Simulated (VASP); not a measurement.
ThSi2: equation of state with PBE

Crystal: ThSi2.

```xyz
3
Lattice="3.9850 0.0000 0.0000 -1.9925 3.4511 0.0000 0.0000 0.0000 4.2200" Properties=species:S:1:pos:R:3 pbc="T T T"
Th    0.0000    0.0000    0.0000
Si    1.9925    1.1504    2.1100
Si    0.0000    2.3007    2.1100
```

```yaml
Program: VASP 6.6.1
Task: equation of state
Functional: PBE
Potentials_or_basis: VASP PAW PBE potentials, release 64 (Th, Si)
Cutoff: 520 eV
k_mesh: 8 × 8 × 6
Occupations: fermi-dirac, width 0.05 eV
Spin: no spin polarisation
Further_INCAR_settings: ALGO = Normal; EDIFF = 1e-07; NBANDS = 17
```

The equilibrium volume is 20.45 Å³/atom (rough: see the caveat) and the bulk modulus at fixed shape and positions is 108 GPa (rough).

Energy against volume, from the lowest point:
| volume (Å³/atom) | energy (meV/atom) |
| --- | --- |
| 18.572 | 70.56 |
| 18.959 | 42.73 |
| 19.345 | 22.52 |
| 19.732 | 9.15 |
| 20.119 | 1.83 |
| 20.506 | 0.00 |

All runs of the series together: 4.2 min on 1 thread of Intel(R) Xeon(R) Platinum 8488C (Sapphire Rapids) (shared host).

Caveat: the minimum lies near or beyond the end of the volumes run; the cell was scaled at fixed shape and fractional positions, which overstates the stiffness of a crystal with free parameters, most of all of layers and chains.
